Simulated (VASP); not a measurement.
# FeSb2: cell size against the level of theory

How close do the usual functionals come to the cell of FeSb2? The levels: PBEsol, LDA, PBE and r2SCAN. The start is a cell from a database of measured crystal structures.

Program: VASP 6.6.1. Level of theory: PBEsol, spin-polarised from a ferromagnetic start; plane waves and PAW (Fe, Sb), in the first sound run; inputs show where later runs differ. Results are calculated unless marked as measured.

The experiments to compare with:

“Anisotropy in the magnetic and electrical transport properties of Fe1-xCrxSb2” (2008, arxiv:0801.1351) quotes from earlier work for FeSb2, marcasite (bulk crystal): lattice constant a 5.8253 ± 0.0002 Å [literature value quoted for comparison]; lattice constant b 6.5313 ± 0.0002 Å [literature value quoted for comparison]; lattice constant c 3.1952 ± 0.0002 Å [literature value quoted for comparison].

## 1. The structure

Before any relaxation, the start is as follows. The structure is orthorhombic, space group Pnnm (No. 58). Conventional cell: a = 5.823 Å, b = 6.523 Å, c = 3.194 Å, α = 90.00°, β = 90.00°, γ = 90.00°. Nearest to Fe lie 6 Sb at 2.57 to 2.59 Å. Nearest to Sb lie 3 Fe at 2.57 to 2.59 Å. Farther neighbours are not listed.

Structure file:

```xyz
6
Lattice="5.8230 0.0000 0.0000 0.0000 6.5230 0.0000 0.0000 0.0000 3.1940" Properties=species:S:1:pos:R:3 pbc="T T T"
Fe    0.0000    0.0000    0.0000
Fe    2.9115    3.2615    1.5970
Sb    1.0959    4.1989    0.0000
Sb    4.7271    2.3241    0.0000
Sb    4.0074    5.5856    1.5970
Sb    1.8156    0.9374    1.5970
```

## 2. Relaxation with PBEsol

Properties are meant for the cell that this level of theory prefers, so cell and atoms are relaxed first (ISIF = 3) until forces and stress are small; EDIFFG sets the threshold. PBEsol restores the gradient expansion of exchange and is tuned for the cells of solids.

The input, INCAR:

```
SYSTEM = FeSb2
PREC = Accurate
ENCUT = 520
EDIFF = 1E-06
NELM = 100
ISMEAR = -1
SIGMA = 0.05
LREAL = .FALSE.
ALGO = Normal
GGA = PS
NBANDS = 31
ISPIN = 2
MAGMOM = 3 3 0 0 0 0
LASPH = .TRUE.
LMAXMIX = 4
LORBIT = 11
LWAVE = .FALSE.
LCHARG = .FALSE.
KPAR = 2
IBRION = 2
NSW = 60
ISIF = 3
EDIFFG = -0.01
```

The input, POSCAR:

```
FeSb2
1.0
    5.8230000000      0.0000000000      0.0000000000
    0.0000000000      6.5230000000      0.0000000000
    0.0000000000      0.0000000000      3.1940000000
Fe Sb
2 4
Direct
    0.0000000000      0.0000000000      0.0000000000
    0.5000000000      0.5000000000      0.5000000000
    0.1882000000      0.6437000000      0.0000000000
    0.8118000000      0.3563000000      0.0000000000
    0.6882000000      0.8563000000      0.5000000000
    0.3118000000      0.1437000000      0.5000000000
```

The input, KPOINTS:

```
Automatic mesh
0
Gamma
4 4 7
0 0 0
```

The projector-augmented-wave data sets are Fe and Sb (PBE family, release 64).

Command:

```
$ mpirun -np 2 vasp_std
```

Log:

```text
[banner, memory and clock lines left out]
running    2 mpi-ranks, on    1 nodes
 distrk:  each k-point on    1 cores,    2 groups
 distr:  one band on    1 cores,    1 groups

 POSCAR found type information on POSCAR FeSb
 POSCAR found :  2 types and       6 ions
|                                                                             |
|               ----> ADVICE to this user running VASP <----                  |
|                                                                             |
|     You enforced a specific xc type in the INCAR file but a different       |
|     [... a line on the potential file left out ...]
|     I HOPE YOU KNOW WHAT YOU ARE DOING!                                     |
|                                                                             |

 LDA part: xc-table for (Slater+PW92), standard interpolation
 POSCAR, INCAR and KPOINTS ok, starting setup
 FFT: planning ... GRIDC
 FFT: planning ... GRID_SOFT
 FFT: planning ... GRID
 WAVECAR not read
 entering main loop
       N       E                     dE             d eps       ncg     rms          rms(c)
DAV:   1     0.224206170012E+03    0.22421E+03   -0.13334E+04  4464   0.105E+03
DAV:   2    -0.216183202260E+02   -0.24582E+03   -0.23173E+03  4611   0.248E+02
DAV:   3    -0.379961784127E+02   -0.16378E+02   -0.15422E+02  5654   0.737E+01
DAV:   4    -0.385054931639E+02   -0.50931E+00   -0.50665E+00  5220   0.132E+01
DAV:   5    -0.385214685888E+02   -0.15975E-01   -0.15972E-01  5938   0.261E+00    0.186E+01
DAV:   6    -0.518904835427E+02   -0.13369E+02   -0.41194E+01  5439   0.100E+02    0.413E+01
DAV:   7    -0.364873432892E+02    0.15403E+02   -0.27578E+01  5604   0.863E+01    0.615E+00
DAV:   8    -0.366767313291E+02   -0.18939E+00   -0.28937E+00  6029   0.903E+00    0.358E+00
DAV:   9    -0.365836163278E+02    0.93115E-01   -0.27053E-01  5812   0.616E+00    0.152E+00
DAV:  10    -0.365812274730E+02    0.23889E-02   -0.14747E-02  5752   0.798E-01    0.942E-01
DAV:  11    -0.365779134735E+02    0.33140E-02   -0.72849E-03  6643   0.856E-01    0.396E-01
DAV:  12    -0.365780301691E+02   -0.11670E-03   -0.26348E-03  6120   0.549E-01    0.302E-01
DAV:  13    -0.365783316192E+02   -0.30145E-03   -0.36138E-04  6754   0.166E-01    0.260E-01
DAV:  14    -0.365787970853E+02   -0.46547E-03   -0.37571E-04  6822   0.236E-01    0.344E-01
DAV:  15    -0.365785365860E+02    0.26050E-03   -0.11028E-04  6550   0.137E-01    0.322E-01
DAV:  16    -0.365774698275E+02    0.10668E-02   -0.32713E-03  6563   0.743E-01    0.137E-01
DAV:  17    -0.365775812475E+02   -0.11142E-03   -0.65077E-04  6891   0.170E-01    0.781E-02
DAV:  18    -0.365775948372E+02   -0.13590E-04   -0.12207E-04  6808   0.144E-01    0.426E-02
DAV:  19    -0.365776037025E+02   -0.88654E-05   -0.21695E-05  6852   0.344E-02    0.258E-02
DAV:  20    -0.365775983579E+02    0.53446E-05   -0.10234E-05  5885   0.412E-02    0.144E-02
DAV:  21    -0.365775931033E+02    0.52545E-05   -0.16118E-05  6628   0.468E-02    0.102E-02
DAV:  22    -0.365775914452E+02    0.16581E-05   -0.58890E-06  5343   0.258E-02    0.677E-03
DAV:  23    -0.365775905159E+02    0.92934E-06   -0.28224E-06  3813   0.203E-02
   1 F= -.36577591E+02 E0= -.36546861E+02  d E =-.365776E+02  mag=     1.3406
 curvature:   0.00 expect dE= 0.000E+00 dE for cont linesearch  0.000E+00
 trial: gam= 0.00000 g(F)=  0.391E-01 g(S)=  0.188E+00 ort = 0.000E+00 (trialstep = 0.100E+01)
 search vector abs. value=  0.228E+00
 bond charge predicted
       N       E                     dE             d eps       ncg     rms          rms(c)
DAV:   1    -0.380635442033E+02   -0.14860E+01   -0.18060E+01  5129   0.486E+01    0.124E+01
DAV:   2    -0.467307284064E+02   -0.86672E+01   -0.26196E+01  5234   0.804E+01    0.308E+01
DAV:   3    -0.366162465325E+02    0.10114E+02   -0.20859E+01  5416   0.738E+01    0.408E+00
DAV:   4    -0.367267023628E+02   -0.11046E+00   -0.15416E+00  5081   0.512E+00    0.301E+00
DAV:   5    -0.366771031869E+02    0.49599E-01   -0.10221E-01  6648   0.364E+00    0.137E+00
DAV:   6    -0.366730705565E+02    0.40326E-02   -0.96820E-03  5910   0.756E-01    0.874E-01
DAV:   7    -0.366696106446E+02    0.34599E-02   -0.49724E-03  6168   0.653E-01    0.339E-01
DAV:   8    -0.366693155330E+02    0.29511E-03   -0.11305E-03  6658   0.304E-01    0.178E-01
DAV:   9    -0.366692501332E+02    0.65400E-04   -0.18203E-04  6392   0.116E-01    0.830E-02
DAV:  10    -0.366692544722E+02   -0.43390E-05   -0.67311E-05  6830   0.635E-02    0.321E-02
DAV:  11    -0.366692590733E+02   -0.46011E-05   -0.11018E-05  6608   0.297E-02    0.139E-02
DAV:  12    -0.366692614282E+02   -0.23550E-05   -0.59066E-06  3925   0.225E-02    0.776E-03
DAV:  13    -0.366692628476E+02   -0.14194E-05   -0.29895E-06  3723   0.144E-02    0.619E-03
DAV:  14    -0.366692634619E+02   -0.61429E-06   -0.18870E-06  3019   0.973E-03
   2 F= -.36669263E+02 E0= -.36659546E+02  d E =-.916729E-01  mag=     0.0019
[... from here on, the cycles between the ionic steps are left out ...]
   3 F= -.36694153E+02 E0= -.36684310E+02  d E =-.116562E+00  mag=     0.0004
   4 F= -.36696185E+02 E0= -.36686251E+02  d E =-.118594E+00  mag=     0.0001
   5 F= -.36696233E+02 E0= -.36686313E+02  d E =-.118643E+00  mag=     0.0000
   6 F= -.36712635E+02 E0= -.36704242E+02  d E =-.164014E-01  mag=     0.0000
   7 F= -.36712779E+02 E0= -.36704522E+02  d E =-.165464E-01  mag=    -0.0000
   8 F= -.36714025E+02 E0= -.36705828E+02  d E =-.124595E-02  mag=     0.0000
   9 F= -.36715678E+02 E0= -.36707456E+02  d E =-.289869E-02  mag=    -0.0000
  10 F= -.36715915E+02 E0= -.36707778E+02  d E =-.236927E-03  mag=     0.0000
  11 F= -.36715932E+02 E0= -.36707860E+02  d E =-.253630E-03  mag=    -0.0000
  12 F= -.36715943E+02 E0= -.36707847E+02  d E =-.265160E-03  mag=     0.0000
  13 F= -.36715939E+02 E0= -.36707822E+02  d E =-.260471E-03  mag=     0.0000
  14 F= -.36715942E+02 E0= -.36707836E+02  d E =-.263942E-03  mag=     0.0000
  15 F= -.36715943E+02 E0= -.36707843E+02  d E =-.265038E-03  mag=    -0.0000
 curvature:  -0.78 expect dE=-0.914E-04 dE for cont linesearch -0.355E-06
 trial: gam= 0.23240 g(F)=  0.746E-05 g(S)=  0.109E-03 ort = 0.141E-04 (trialstep = 0.948E+00)
 search vector abs. value=  0.147E-03
 bond charge predicted
       N       E                     dE             d eps       ncg     rms          rms(c)
DAV:   1    -0.367160957337E+02   -0.15260E-03   -0.35336E-03  5173   0.348E-01    0.722E-02
DAV:   2    -0.367161539583E+02   -0.58225E-04   -0.59369E-04  6342   0.329E-01    0.115E-01
DAV:   3    -0.367160206555E+02    0.13330E-03   -0.36085E-04  5608   0.282E-01    0.324E-02
DAV:   4    -0.367160035163E+02    0.17139E-04   -0.34526E-05  6813   0.561E-02    0.671E-03
DAV:   5    -0.367160029342E+02    0.58214E-06   -0.36795E-06  4636   0.145E-02
  16 F= -.36716003E+02 E0= -.36707956E+02  d E =-.597274E-04  mag=     0.0000
 trial-energy change:   -0.000060  1 .order   -0.000060   -0.000114   -0.000006
 step:   0.9975(harm=  0.9975)  dis= 0.00061  next Energy=   -36.716003 (dE=-0.598E-04)
 reached required accuracy - stopping structural energy minimisation
```

Run time: 26 min. Hardware: 2 MPI ranks of AMD EPYC 7R43, shared host; peak memory 0.77 GiB; 52 min of CPU time.

Lines that name or quote the potential files are left out of all logs, and their timing lines are given in words.

From OUTCAR (step 2):

```text
ion  position               nearest neighbor table
   1  0.000  0.000  0.000-   3 2.57   4 2.57   5 2.59   6 2.59   5 2.59   6 2.59
   2  0.500  0.500  0.500-   5 2.57   6 2.57   3 2.59   4 2.59   3 2.59   4 2.59
   3  0.188  0.644  0.000-   1 2.57   2 2.59   2 2.59   4 2.88   5 3.60   5 3.60   5 3.60   5 3.60
                             6 3.70   6 3.70   6 3.70   6 3.70
   4  0.812  0.356  0.000-   1 2.57   2 2.59   2 2.59   3 2.88   6 3.60   6 3.60   6 3.60   6 3.60
                             5 3.70   5 3.70   5 3.70   5 3.70
   5  0.688  0.856  0.500-   2 2.57   1 2.59   1 2.59   6 2.88   3 3.60   3 3.60   3 3.60   3 3.60
                             4 3.70   4 3.70   4 3.70   4 3.70
   6  0.312  0.144  0.500-   2 2.57   1 2.59   1 2.59   5 2.88   4 3.60   4 3.60   4 3.60   4 3.60
                             3 3.70   3 3.70   3 3.70   3 3.70

  LATTYP: Found a simple orthorhombic cell.
 ALAT       =     3.1940000000
 B/A-ratio  =     1.8231058234
 C/A-ratio  =     2.0422667502

 Subroutine GETGRP returns: Found  8 space group operations
 (whereof  4 operations were pure point group operations)

The static configuration has the point symmetry C_2h.
 The point group associated with its full space group is D_2h.

 Found     36 irreducible k-points:

   k-points           NKPTS =     36   k-points in BZ     NKDIM =     36   number of bands    NBANDS=     31

   dimension x,y,z NGX =    48 NGY =   50 NGZ =   24
   dimension x,y,z NGXF=    96 NGYF=  100 NGZF=   48

   ENCUT  =  520.0 eV  38.22 Ry    6.18 a.u.  10.83 12.13  5.94*2*pi/ulx,y,z

   NELECT =      36.0000    total number of electrons

 k-points in reciprocal lattice and weights: Automatic mesh
   0.00000000  0.00000000  0.00000000       0.009
   0.25000000  0.00000000  0.00000000       0.018
   0.50000000  0.00000000  0.00000000       0.009
   0.00000000  0.25000000  0.00000000       0.018
   0.25000000  0.25000000  0.00000000       0.036
   0.50000000  0.25000000  0.00000000       0.018
   0.00000000  0.50000000  0.00000000       0.009
   0.25000000  0.50000000  0.00000000       0.018
   0.50000000  0.50000000  0.00000000       0.009
[...]
0.25000000  0.50000000  0.42857143       0.036
   0.50000000  0.50000000  0.42857143       0.018

 average (electrostatic) potential at core
       1 -39.7028       2 -39.7028       3 -83.3147       4 -83.3147       5 -83.3147
       6 -83.3147

 E-fermi :   8.8329

 spin component 1
 k-point     1 :       0.0000    0.0000    0.0000
  band No.  band energies     occupation
    ...
     14       7.6933      1.00000
     15       8.1980      1.00000
     16       8.4679      0.99932
     17       8.4985      0.99876
     18       8.5900      0.99228
     19       9.9426      0.00000
     20      11.2701      0.00000
     21      12.7224      0.00000
     22      13.1953      0.00000
     23      13.2819      0.00000
    ...

 k-point     2 :       0.2500    0.0000    0.0000
  band No.  band energies     occupation
    ...
     14       7.8418      1.00000
     15       8.4006      0.99982
     16       8.4419      0.99960
     17       8.4753      0.99922
     18       8.4830      0.99909
     19      10.3124      0.00000
     20      11.7288      0.00000
     21      11.8071      0.00000
     22      12.6852      0.00000
     23      13.1919      0.00000
    ...

 k-point     3 :       0.5000    0.0000    0.0000
  band No.  band energies     occupation
    ...
     14       7.6772      1.00000
     15       8.3562      0.99993
     16       8.3562      0.99993
     17       8.4376      0.99963
     18       8.4376      0.99963
     19      11.4876      0.00000
     20      11.4876      0.00000
     21      12.4024      0.00000
     22      12.4024      0.00000
     23      12.9160      0.00000
    ...

 k-point     4 :       0.0000    0.2500    0.0000
  band No.  band energies     occupation
    ...
     14       7.7047      1.00000
     15       8.3690      0.99991
     16       8.4426      0.99959
     17       8.4534      0.99949
     18       8.5650      0.99531
     19      10.1260      0.00000
     20      10.9613      0.00000
     21      11.6030      0.00000
     22      12.5534      0.00000
     23      12.8422      0.00000
    ...

 k-point     5 :       0.2500    0.2500    0.0000
  band No.  band energies     occupation
    ...
     14       7.6843      1.00000
     15       8.2047      1.00000
     16       8.4244      0.99972
     17       8.4521      0.99951
     18       8.4841      0.99907
     19      10.7770      0.00000
     20      11.1874      0.00000
     21      11.3042      0.00000
     22      12.0137      0.00000
     23      13.0305      0.00000
    ...

 k-point     6 :       0.5000    0.2500    0.0000
  band No.  band energies     occupation
    ...
     14       7.6400      1.00000
     15       7.9519      1.00000
     16       7.9519      1.00000
     17       8.4609      0.99941
     18       8.4609      0.99941
     19      10.6071      0.00000
     20      10.6071      0.00000
     21      12.3025      0.00000
     22      12.3025      0.00000
     23      13.1119      0.00000
    ...

  Total        0.0255733      0.0342027      0.0330875     -0.0000000      0.0000000      0.0000000
  in kB        0.3538886      0.4733046      0.4578714     -0.0000000      0.0000000      0.0000000
  external PRESSURE =       0.4283549 kB  Pullay stress =       0.0000000 kB

  energy-cutoff  :      520.00
  volume of cell :      115.78
      direct lattice vectors                 reciprocal lattice vectors
     5.776845053  0.000000000  0.000000000     0.173104868 -0.000000000  0.000000000
     0.000000000  6.426859821  0.000000000    -0.000000000  0.155596983  0.000000000
     0.000000000  0.000000000  3.118465545     0.000000000  0.000000000  0.320670530

 POSITION                                       TOTAL-FORCE (eV/Angst)
 -----------------------------------------------------------------------------------
      0.00000      0.00000      0.00000        -0.000000      0.000000      0.000000
      2.88842      3.21343      1.55923        -0.000000      0.000000      0.000000
      1.10648      4.15602      0.00000        -0.003428      0.000873      0.000000
      4.67036      2.27084      0.00000         0.003428     -0.000873     -0.000000
      3.99490      5.48427      1.55923        -0.003428     -0.000873      0.000000
      1.78194      0.94259      1.55923         0.003428      0.000873     -0.000000
 -----------------------------------------------------------------------------------
    total drift:                               -0.000000     -0.000000     -0.000000

  FREE ENERGIE OF THE ION-ELECTRON SYSTEM (eV)
  ---------------------------------------------------
  free  energy   TOTEN  =       -36.7160029342 eV

  energy  without entropy=      -36.6999095217  energy(sigma->0) =      -36.70795623

 reached required accuracy - stopping structural energy minimisation

 total charge
# of ion       s       p       d       tot
------------------------------------------
    1        0.396   0.504   6.508   7.407
    2        0.396   0.504   6.508   7.407
    3        1.152   1.244   0.071   2.467
    4        1.152   1.244   0.071   2.467
    5        1.152   1.244   0.071   2.467
    6        1.152   1.244   0.071   2.467
--------------------------------------------------
tot          5.401   5.982  13.300  24.683

 magnetization (x)
# of ion       s       p       d       tot
------------------------------------------
    1       -0.000  -0.000   0.000   0.000
    2       -0.000  -0.000   0.000   0.000
    3        0.000  -0.000  -0.000   0.000
    4        0.000  -0.000  -0.000   0.000
    5        0.000  -0.000  -0.000   0.000
    6        0.000  -0.000  -0.000   0.000
--------------------------------------------------
tot          0.000  -0.000   0.000   0.000

[... 1 further part left out ...]
```

CONTCAR:

```
FeSb2
   1.00000000000000
     5.7768450526348412    0.0000000000000000    0.0000000000000000
     0.0000000000000000    6.4268598208068717    0.0000000000000000
     0.0000000000000000    0.0000000000000000    3.1184655447759000
  Fe              Sb
     2     4
Direct
     0.0000000000000000    0.0000000000000000    0.0000000000000000
     0.5000000000000000    0.5000000000000000    0.5000000000000000
     0.1915374525702978    0.6466639887891573    0.0000000000000000
     0.8084625474297020    0.3533360112108425    0.0000000000000000
     0.6915374525702980    0.8533360112108427    0.5000000000000000
     0.3084625474297022    0.1466639887891574    0.5000000000000000
```

The moments of the start collapse, so the state is non-magnetic; other starts or orders were not tried. The k-mesh is coarse for a metal. The PAW data sets were made with PBE, which is usual practice but a small mismatch for other functionals. The run keeps the 8 symmetry operations of its start, so it cannot find a distortion of lower symmetry.

Relaxation path:

| step | energy less that of the first step (eV) | largest force (eV/Å) | pressure (GPa) | volume (Å³) |
| --- | --- | --- | --- | --- |
| 1 | 0.0000 | 0.4500 | -3.66 | 121.32 |
| 2 | -0.0917 | 0.2178 | 3.15 | 113.39 |
| 3 | -0.1166 | 0.2230 | 0.83 | 115.30 |
| 4 | -0.1186 | 0.2353 | -0.04 | 116.17 |
| 5 | -0.1186 | 0.2331 | 0.07 | 116.04 |
| 6 | -0.1350 | 0.0897 | 0.81 | 115.18 |
| 7 | -0.1352 | 0.0855 | 0.80 | 115.10 |
| 8 | -0.1364 | 0.0132 | -0.76 | 116.51 |
| 9 | -0.1381 | 0.0407 | -0.08 | 115.91 |
| 10 | -0.1383 | 0.0170 | -0.05 | 115.84 |
| 11 | -0.1383 | 0.0020 | 0.01 | 115.78 |
| 12 | -0.1384 | 0.0045 | 0.07 | 115.80 |
| 13 | -0.1383 | 0.0102 | 0.05 | 115.82 |
| 14 | -0.1384 | 0.0079 | -0.01 | 115.81 |
| 15 | -0.1384 | 0.0062 | 0.00 | 115.80 |
| 16 | -0.1384 | 0.0035 | 0.04 | 115.78 |

| conventional cell, symmetrised | before | after | change |
| --- | --- | --- | --- |
| a (Å) | 5.823 | 5.777 | -0.8 % |
| b (Å) | 6.523 | 6.427 | -1.5 % |
| c (Å) | 3.194 | 3.118 | -2.4 % |
| volume (Å³/atom) | 20.22 | 19.30 | -4.6 % |

The atoms that moved most (Å, as changes of fractional coordinates times the final cell):

| atom | dx | dy | dz | length |
| --- | --- | --- | --- | --- |
| Sb6 | -0.019 | 0.019 | 0.000 | 0.027 |
| Sb4 | -0.019 | -0.019 | 0.000 | 0.027 |
| Sb3 | 0.019 | 0.019 | 0.000 | 0.027 |
| Sb5 | 0.019 | -0.019 | 0.000 | 0.027 |

The relaxed structure:

```xyz
6
Lattice="5.7768 0.0000 0.0000 0.0000 6.4269 0.0000 0.0000 0.0000 3.1185" Properties=species:S:1:pos:R:3 pbc="T T T"
Fe    0.0000    0.0000    0.0000
Fe    2.8884    3.2134    1.5592
Sb    1.1065    4.1560    0.0000
Sb    4.6704    2.2708    0.0000
Sb    3.9949    5.4843    1.5592
Sb    1.7819    0.9426    1.5592
```

This step gave:

```yaml
electrons: 36
bands: 31
irreducible_k_points: 36
symmetry_operations: 8
free_energy_toten: -36.72 eV
energy_at_zero_smearing: -36.71 eV
fermi_energy: 8.833 eV
pressure: 0.04284 GPa
metallic: yes
scf_cycles_over_all_ionic_steps: 122
```

The spin moment in the PAW sphere vanishes on all atoms.

It ends with a largest force of 0.004 eV/Å and a pressure of 0.04 GPa. The volume lies -4.6 % from that of the database's start, which holds the thermal and zero-point expansion of its experiment. The conventional cell has a = 5.777, b = 6.427 and c = 3.118 Å. The moments are lost on the way, which shrinks a magnet's cell; a magnetic solution may have been missed.

[end of part 1 of 3]

[Lines on the potential files, build, host, timing and source positions are cut from VASP's logs without a mark.]

[Logs are printed without paths, hosts, clocks, repeated set-up lines and the standing remarks that a program may print on its own settings, such as how far it seeks lower states.]

[Hosts, paths, dates, database ids (printed as entryN), source tags and the programs' standing remarks are cut or masked in the printed files.]

[A measured line is paired with the nearest computed mode of its activity, which favours agreement.]

[In band tables of VASP the shares of atoms and orbitals are scaled to a sum of 1 inside the atoms' spheres.]
